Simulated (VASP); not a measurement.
# NaSi11N16 (a cell with a defect) in VASP: notebook, part 2 of 2

VASP 6.6.1. Earlier steps stand in the parts before.

**4. Single point, r2SCAN**

Contents of POSCAR:

```
NaSi11N16
1.0
    7.6633883346      0.0000000000      0.0000000000
   -3.8316941673      6.6366889768      0.0000000000
    0.0000000000      0.0000000000      5.8522779955
Si N Na
11 16 1
Direct
    0.2290171433      0.8221115362      0.3733214378
    0.3900969137      0.2284042891      0.1245442162
    0.8172681329      0.5866237610      0.1249475864
    0.1713202845      0.3985049266      0.3661402000
    0.5859377284      0.7615571874      0.3734254839
    0.7572669244      0.1726627112      0.1241128655
    0.2294950174      0.8229508480      0.8721901685
    0.8347717832      0.5976977959      0.6258082395
    0.1731565664      0.4008328757      0.8791508910
    0.5849613191      0.7593810450      0.8737104862
    0.7805134917      0.1770338374      0.6259276027
    0.3285671712      0.6607255246      0.3639251349
    0.6542175263      0.3278710302      0.1298226581
    0.9657820821      0.6772614511      0.3652822024
    0.3063395568      0.9664190302      0.1227978130
    0.6674208404      0.6991981735      0.1243249658
    0.3074541081      0.2927694817      0.3471769789
    0.0132974076      0.3415812003      0.1215031644
    0.7012491740      0.0252833627      0.3741830807
    0.3287197860      0.6623661496      0.8780837274
    0.7216508673      0.3530275944      0.6348840629
    0.9667263191      0.6814885571      0.8851905070
    0.2833663705      0.9324140197      0.6226267192
    0.6688654684      0.6980256419      0.6229755935
    0.3229025297      0.3104344829      0.9030340153
    0.0408021798      0.3194048471      0.6234089989
    0.7007023550      0.0235198958      0.8750443119
    0.4220649427      0.2377154033      0.6240520143
```

Contents of INCAR.step1:

```
SYSTEM = NaSi11N16
PREC     = Accurate       ! precision mode
ENCUT    = 580            ! plane-wave cutoff, eV
ISMEAR   = -1             ! smearing method
SIGMA    = 0.01           ! smearing width, eV
LREAL    = .FALSE.        ! projectors in reciprocal space
LASPH    = .TRUE.         ! aspherical terms in the spheres
NELM     = 120            ! most SCF steps
NBANDS   = 86             ! bands
NELECT   = 134.0        
GGA      = PE             ! functional
ALGO     = Normal         ! electronic algorithm
EDIFF    = 1E-5           ! SCF threshold, eV
LWAVE    = .TRUE.         ! write WAVECAR
LCHARG   = .FALSE.        ! write CHGCAR
GGA_COMPAT= .FALSE.
```

Contents of INCAR.step2:

```
SYSTEM = NaSi11N16
PREC     = Accurate       ! precision mode
ENCUT    = 580            ! plane-wave cutoff, eV
EDIFF    = 1E-6           ! SCF threshold, eV
ISMEAR   = -1             ! smearing method
SIGMA    = 0.01           ! smearing width, eV
LREAL    = .FALSE.        ! projectors in reciprocal space
LASPH    = .TRUE.         ! aspherical terms in the spheres
NELM     = 120            ! most SCF steps
ALGO     = Normal         ! electronic algorithm
ISIF     = 2              ! what is computed and relaxed
LWAVE    = .FALSE.        ! write WAVECAR
LCHARG   = .FALSE.        ! write CHGCAR
METAGGA  = R2SCAN         ! meta-GGA
LMIXTAU  = .TRUE.       
NBANDS   = 86             ! bands
NELECT   = 134.0        
ISTART   = 1            
GGA_COMPAT= .FALSE.
```

Contents of KPOINTS:

```
Automatic mesh
0
Gamma
  1 1 1
  0.25 0.25 0.25
```

On the command line:

```console
cat potpaw_PBE.64/Si/POTCAR potpaw_PBE.64/N/POTCAR potpaw_PBE.64/Na_pv/POTCAR > POTCAR
cp INCAR.step1 INCAR
mpirun -np 1 vasp_std > vasp.out
cp INCAR.step2 INCAR
mpirun -np 1 vasp_std > vasp.out
```

It took 32 min on 1 thread of Intel Xeon 8259CL, shared host; peak memory 0.53 GiB.

Results (log left out):

| Property | Result |
| --- | --- |
| Free energy | -254.9511 eV |
| Largest force | 0.370 eV/Å |

Forces in eV/Å, atoms in the order of the input:
```
Si  -0.094 -0.036  0.110
Si  -0.192  0.150 -0.012
Si  -0.068  0.018  0.005
Si   0.203 -0.074  0.060
Si   0.045 -0.052 -0.005
Si   0.136  0.195 -0.020
Si  -0.092 -0.011 -0.045
Si  -0.026 -0.230 -0.004
Si   0.189 -0.038 -0.077
Si   0.040 -0.018  0.025
Si   0.003  0.250 -0.004
N    0.035  0.018  0.072
N    0.170  0.047 -0.046
N    0.089  0.052  0.114
N   -0.030 -0.204 -0.029
N   -0.082 -0.007  0.026
N   -0.113  0.124 -0.330
N   -0.071 -0.156  0.074
N   -0.052  0.111 -0.003
N   -0.027  0.002  0.074
N    0.181  0.089 -0.143
N    0.057 -0.040 -0.156
N    0.069 -0.269 -0.012
N   -0.108  0.035  0.036
N   -0.101 -0.030  0.230
N   -0.103 -0.049  0.042
N   -0.033  0.133  0.036
Na  -0.024 -0.012 -0.017
```

Levels at points of the mesh, in eV from the Fermi level:
| k point | band 65 | band 66 | band 67 | band 68 | band 69 | band 70 |
| --- | --- | --- | --- | --- | --- | --- |
| (0.25, 0.25, 0.25) | -1.06 | -0.98 | -0.32 | 4.50 | 4.60 | 4.86 |

Caveat: the k points lie up to 1.07 Å⁻¹ apart; the cell carries a net charge on a neutralising background, which shifts energy and pressure; the cell is charged against a uniform background, so pressure and absolute levels hang on convention; the PAW data sets were made with another functional, which shifts forces and pressure a little.

**5. Single point, r2SCAN**

Contents of POSCAR:

```
NaSi11N16
1.0
    7.6633883346      0.0000000000      0.0000000000
   -3.8316941673      6.6366889768      0.0000000000
    0.0000000000      0.0000000000      5.8522779955
Si N Na
11 16 1
Direct
    0.2334864096      0.8268027662      0.3851054072
    0.4151815745      0.2047166249      0.1262257344
    0.8282139458      0.5889168609      0.1259325456
    0.1642531880      0.4167160510      0.3615256177
    0.5943843898      0.7613497139      0.3737828104
    0.7641155821      0.1665822039      0.1258307082
    0.2339721425      0.8278076237      0.8623990756
    0.8314838257      0.5874988084      0.6271086140
    0.1649027034      0.4173905023      0.8870417233
    0.5939952311      0.7606466077      0.8747165812
    0.7780929838      0.1723860891      0.6268906880
    0.3364039704      0.6682955436      0.3720190585
    0.6647555678      0.3262399103      0.1317627128
    0.9710696491      0.6732404987      0.3726289956
    0.3092949195      0.9550683640      0.1240722469
    0.6687820005      0.6916168579      0.1245573915
    0.2894592787      0.2989474164      0.2656713091
    0.0099520133      0.3602358519      0.1234590342
    0.7136173744      0.0241901160      0.3752798621
    0.3363662991      0.6686857598      0.8705695655
    0.7034722427      0.3390315122      0.6353328562
    0.9720998882      0.6770189555      0.8800173458
    0.2948775649      0.9620451018      0.6233439470
    0.6599901793      0.6813102404      0.6240870777
    0.2956531792      0.3058451949      0.9874026198
    0.0530843860      0.3171949514      0.6242062327
    0.7128734562      0.0232449615      0.8763159424
    0.3933064990      0.2818316647      0.6254256251
```

Contents of INCAR.step1:

```
SYSTEM = NaSi11N16
PREC = Accurate
ENCUT = 580
ISMEAR = -1
SIGMA = 0.01
LREAL = .FALSE.
LASPH = .TRUE.
NELM = 120
NBANDS = 86
NELECT = 132.0
GGA = PE
ALGO = Normal
EDIFF = 1E-5
LWAVE = .TRUE.
LCHARG = .FALSE.
GGA_COMPAT = .FALSE.
```

Contents of INCAR.step2:

```
SYSTEM = NaSi11N16
PREC = Accurate
ENCUT = 580
EDIFF = 1E-6
ISMEAR = -1
SIGMA = 0.01
LREAL = .FALSE.
LASPH = .TRUE.
NELM = 120
ALGO = Normal
ISIF = 2
LWAVE = .FALSE.
LCHARG = .FALSE.
METAGGA = R2SCAN
LMIXTAU = .TRUE.
NBANDS = 86
NELECT = 132.0
ISTART = 1
GGA_COMPAT = .FALSE.
```

KPOINTS is that of step 4.

Potentials or basis: VASP PAW PBE potentials, release 64 (Si, N, Na_pv).

On the command line:

```console
cat potpaw_PBE.64/Si/POTCAR potpaw_PBE.64/N/POTCAR potpaw_PBE.64/Na_pv/POTCAR > POTCAR
cp INCAR.step1 INCAR
mpirun -np 1 vasp_std > vasp.out
cp INCAR.step2 INCAR
mpirun -np 1 vasp_std > vasp.out
```

OUTCAR:

```text
SYSTEM = NaSi11N16
   PREC = Accurate
   ENCUT = 580
   EDIFF = 1E-6
   ISMEAR = -1
   LREAL = .FALSE.
   LASPH = .TRUE.
   NELM = 120
   ISIF = 2
   METAGGA = R2SCAN
   NELECT = 132.0
   ISTART = 1

 ion  position               nearest neighbor table
   1  0.233  0.827  0.385-  23 1.66  12 1.75  15 1.75  14 1.75   7 2.79   4 2.92   2 2.93   8 3.03
                             5 3.05   7 3.06   3 3.10
   2  0.415  0.205  0.126-  13 1.66  15 1.66  25 1.68  17 1.68   6 2.83   1 2.93   7 2.94   3 3.06

   3  0.828  0.589  0.126-  14 1.73  22 1.73  16 1.75  13 1.76   8 2.92   8 2.93   6 3.02   2 3.06
                             5 3.07  10 3.08   1 3.10   7 3.12
   4  0.164  0.417  0.362-  17 1.71  12 1.71  18 1.74  26 1.74   9 2.78  28 2.89   1 2.92   6 3.02
                            11 3.02   5 3.02   9 3.08
   5  0.594  0.761  0.374-  12 1.73  16 1.74  19 1.75  24 1.76  10 2.92  10 2.93   4 3.02   1 3.05
                             6 3.07   3 3.07  11 3.11   8 3.11
   6  0.764  0.167  0.126-  18 1.72  13 1.73  19 1.75  27 1.75   2 2.83  11 2.92  11 2.93   4 3.02
                             3 3.02   9 3.03   5 3.07  10 3.08
   7  0.234  0.828  0.862-  23 1.66  22 1.75  20 1.75  15 1.75   1 2.79   9 2.92   2 2.94   8 3.02
                            10 3.05   1 3.06   3 3.12
   8  0.831  0.587  0.627-  21 1.65  22 1.76  14 1.76  24 1.79   3 2.92   3 2.93  11 3.00   7 3.02
                             1 3.03  10 3.10   5 3.11
   9  0.165  0.417  0.887-  20 1.71  25 1.71  18 1.73  26 1.74   4 2.78  28 2.88   7 2.92  11 3.01
                            10 3.01   6 3.03   4 3.08
  10  0.594  0.761  0.875-  20 1.73  27 1.75  16 1.75  24 1.76   5 2.92   5 2.93   9 3.01   7 3.05
                             3 3.08   6 3.08   8 3.10  11 3.10
  11  0.778  0.172  0.627-  21 1.64  27 1.77  19 1.77  26 1.83   6 2.92   6 2.93   8 3.00   9 3.01
                             4 3.02  10 3.10   5 3.11
  12  0.336  0.668  0.372-   4 1.71   5 1.73   1 1.75
  13  0.665  0.326  0.132-   2 1.66   6 1.73   3 1.76
  14  0.971  0.673  0.373-   3 1.73   1 1.75   8 1.76
  15  0.309  0.955  0.124-   2 1.66   1 1.75   7 1.75
  16  0.669  0.692  0.125-   5 1.74  10 1.75   3 1.75
  17  0.289  0.299  0.266-  25 1.63   2 1.68   4 1.71  28 2.28
  18  0.010  0.360  0.123-   6 1.72   9 1.73   4 1.74
  19  0.714  0.024  0.375-   6 1.75   5 1.75  11 1.77
  20  0.336  0.669  0.871-   9 1.71  10 1.73   7 1.75
  21  0.703  0.339  0.635-  11 1.64   8 1.65  28 2.19
  22  0.972  0.677  0.880-   3 1.73   7 1.75   8 1.76
  23  0.295  0.962  0.623-   1 1.66   7 1.66  28 2.17
  24  0.660  0.681  0.624-   5 1.76  10 1.76   8 1.79
  25  0.296  0.306  0.987-  17 1.63   2 1.68   9 1.71  28 2.28
  26  0.053  0.317  0.624-   4 1.74   9 1.74  11 1.83
  27  0.713  0.023  0.876-  10 1.75   6 1.75  11 1.77
  28  0.393  0.282  0.625-  23 2.17  21 2.19  17 2.28  25 2.28   9 2.88   4 2.89

  LATTYP: Found a hexagonal cell.
 ALAT       =     7.6633883346
 C/A-ratio  =     0.7636671587

  Lattice vectors:

 A1 = (   7.6633883346,   0.0000000000,   0.0000000000)
 A2 = (  -3.8316941673,   6.6366889768,   0.0000000000)
 A3 = (   0.0000000000,   0.0000000000,   5.8522779955)

Analysis of symmetry for initial positions (statically):
=====================================================================
 Subroutine PRICEL returns:
 Original cell was already a primitive cell.

 Routine SETGRP: Setting up the symmetry group for a
 hexagonal supercell.

 Subroutine GETGRP returns: Found  1 space group operations
 (whereof  1 operations were pure point group operations)
 out of a pool of 24 trial point group operations.

The static configuration has the point symmetry C_1 .

Analysis of symmetry for dynamics (positions and initial velocities):
[... 127 lines left out ...]
   number of dos      NEDOS =    301   number of ions     NIONS =     28
   total plane-waves  NPLWV = 172800
   dimension x,y,z NGX =    60 NGY =   60 NGZ =   48
   dimension x,y,z NGXF=   120 NGYF=  120 NGZF=   96
   ions per type =              11  16   1
   NGX,Y,Z   is equivalent  to a cutoff of  13.02, 13.02, 13.64 a.u.
   NGXF,Y,Z  is equivalent  to a cutoff of  26.03, 26.03, 27.27 a.u.
 SYSTEM =  NaSi11N16
   PREC   = accura    normal or accurate (medium, high low for compatibility)
   ISTART =      1    job   : 0-new  1-cont  2-samecut
   ICHARG =      0    charge: 1-file 2-atom 10-const
   ISPIN  =      1    spin polarized calculation?
   LNONCOLLINEAR =      F non collinear calculations
   LSORBIT =      F    spin-orbit coupling
   LASPH  =      T    aspherical Exc in radial PAW
   ENCUT  =  580.0 eV  42.63 Ry    6.53 a.u.  15.05 15.05 11.49*2*pi/ulx,y,z
   NELM   =    120;   NELMIN=  2; NELMDL=  0     # of ELM steps
   EDIFF  = 0.1E-05   stopping-criterion for ELM
   LREAL  =      F    real-space projection
   EDIFFG = 0.1E-04   stopping-criterion for IOM
   NSW    =      0    number of steps for IOM
   IBRION =     -1    ionic relax: 0-MD 1-quasi-New 2-CG
   NFREE  =      0    steps in history (QN), initial steepest desc. (CG)
   ISIF   =      2    stress and relaxation
   ISYM   =      2    0-nonsym 1-usesym 2-fastsym
   POTIM  = 0.5000    time-step for ionic-motion
   TEBEG  =    0.0;   TEEND  =   0.0 temperature during run
   PSTRESS=    0.0 pullay stress
   NELECT =     132.0000    total number of electrons
   NUPDOWN=      -1.0000    fix difference up-down
   EMIN   =  10.00;   EMAX   =-10.00  energy-range for DOS
   EFERMI =   0.00;   METHOD = LEGACY
   ISMEAR =    -1;   SIGMA  =   0.01  broadening in eV -4-tet -1-fermi 0-gaus
   EFERMI_NEDOS =   21; number of points for ismear=-14 and -15
   IALGO  =     38    algorithm
   IMIX   =      4    mixing-type and parameters
     AMIX     =   0.40;   BMIX     =  1.00
     AMIX_MAG =   1.60;   BMIX_MAG =  1.00
  volume/ion in A,a.u.               =      10.63        71.74
  Fermi-wavevector in a.u.,A,eV,Ry     =   1.248438  2.359206 21.206013  1.558598
  Thomas-Fermi vector in A             =   2.382525
   LORBIT       =      0    0 simple, 1 ext, 2 COOP (PROOUT), +10 PAW based schemes
   METAGGA = R2SCAN    functional components
   LHFCALC =     F    Hartree Fock is set to
   AEXX    =    0.0000 exact exchange contribution
   IVDW    =     0    specifies the selected vdW correction
   LEPSILON=     F    determine dielectric tensor
   LRPA    =     F    only Hartree local field effects (RPA)
 non-spin polarized calculation
  energy-cutoff  :      580.00
  volume of cell :      297.64
 maximum number of plane-waves:      9440
   NGX = 31   NGY = 31   NGZ = 23

 number of electron     132.0000003 magnetization

 Free energy of the ion-electron system (eV)
  ---------------------------------------------------
  ext. energy  EPLUGINS =         0.00000000
  ---------------------------------------------------
  free energy    TOTEN  =      -268.18577221 eV

  energy without entropy =     -268.18577221  energy(sigma->0) =     -268.18577221

 E-fermi :   6.3245     XC(G=0): -11.2571

 val. band max:        6.0126162520   @ k =   0.5000  -0.2500   0.2500
 cond. band min:       9.7872009964   @ k =  -0.2500   0.5000   0.2500
 fundamental gap:      3.7745847444
 Fermi energy:         6.3245022800

 k-point     1 :       0.2500    0.2500    0.2500
  band No.  band energies     occupation
      1     -17.0312      2.00000
      2     -16.9583      2.00000
      3     -16.8889      2.00000
      4     -13.6897      2.00000
      5     -12.3682      2.00000
      6     -12.1942      2.00000
[... 475 lines left out ...]
     77      12.8769      0.00000
     78      12.9701      0.00000
 [bands above 78 left out]

------------------------ aborting loop because EDIFF is reached ----------------------------------------

  FORCE on cell =-STRESS in cart. coord.  units (eV):
  Direction    XX          YY          ZZ          XY          YZ          ZX
  --------------------------------------------------------------------------------------
  -------------------------------------------------------------------------------------
  Total       22.1040136     17.5940345      4.9465193     -3.0334458      0.2833531      0.2654703
  in kB      118.9828793     94.7062791     26.6264363    -16.3286236      1.5252508      1.4289905
  external PRESSURE =      80.1051982 kB  Pullay stress =       0.0000000 kB

 VOLUME and BASIS-vectors are now :
 -----------------------------------------------------------------------------
  energy-cutoff  :      580.00
  volume of cell :      297.64
      direct lattice vectors                 reciprocal lattice vectors
     7.663388335  0.000000000  0.000000000     0.130490581  0.075338772  0.000000000
    -3.831694167  6.636688977  0.000000000     0.000000000  0.150677545  0.000000000
     0.000000000  0.000000000  5.852277995     0.000000000  0.000000000  0.170873633

 POSITION                                       TOTAL-FORCE (eV/Angst)
 -----------------------------------------------------------------------------------
     -1.37876      5.48723      2.25374        -0.110647     -0.072902     -0.000789
      2.39729      1.35864      0.73871        -0.251975      0.119308     -0.010976
      4.09038      3.90846      0.73699        -0.060403      0.014148      0.034232
     -0.33799      2.76561      2.11575         0.132438     -0.025019     -0.084926
      1.63774      5.05284      2.18748         0.010874     -0.066342      0.000530
      5.21742      1.10555      0.73640         0.152004      0.256171     -0.035942
[... 20 lines left out ...]
      5.37396      0.15427      5.12844        -0.055012      0.119361      0.058213
      1.93417      1.87043      3.66016        -0.052385      0.018230      0.007054
 -----------------------------------------------------------------------------------
    total drift:                                0.002085     -0.024502     -0.002828

  FREE ENERGIE OF THE ION-ELECTRON SYSTEM (eV)
  ---------------------------------------------------
  free  energy   TOTEN  =      -268.1857722078 eV

  energy  without entropy=     -268.1857722078  energy(sigma->0) =     -268.18577221
```

Wall time 30 min (1 thread of Intel Xeon 8259CL, shared host); peak memory 0.53 GiB.

Results:

```
Free energy   : -268.1858 eV
Largest force : 0.382 eV/Å
```

Forces in eV/Å, atoms in the order of the input:
```
Si  -0.111 -0.073 -0.001
Si  -0.252  0.119 -0.011
Si  -0.060  0.014  0.034
Si   0.132 -0.025 -0.085
Si   0.011 -0.066  0.001
Si   0.152  0.256 -0.036
Si  -0.077 -0.046  0.039
Si  -0.023 -0.121 -0.044
Si   0.187 -0.054  0.043
Si   0.006 -0.050  0.031
Si   0.008  0.141 -0.030
N   -0.034 -0.060  0.079
N    0.048 -0.059 -0.075
N    0.084  0.066  0.084
N   -0.041  0.036 -0.021
N   -0.073  0.038  0.037
N    0.075  0.086  0.029
N   -0.027 -0.214  0.058
N   -0.095  0.110  0.006
N   -0.069 -0.046  0.101
N    0.240  0.096 -0.160
N    0.050 -0.032 -0.138
N    0.076 -0.374  0.013
N   -0.080  0.077  0.052
N    0.045 -0.037 -0.158
N   -0.068  0.081  0.087
N   -0.055  0.119  0.058
Na  -0.052  0.018  0.007
```

Caveat: the k points lie up to 1.07 Å⁻¹ apart; the cell carries a net charge on a neutralising background, which shifts energy and pressure; the cell is charged against a uniform background, so pressure and absolute levels hang on convention; the PAW data sets were made with another functional, which shifts forces and pressure a little.
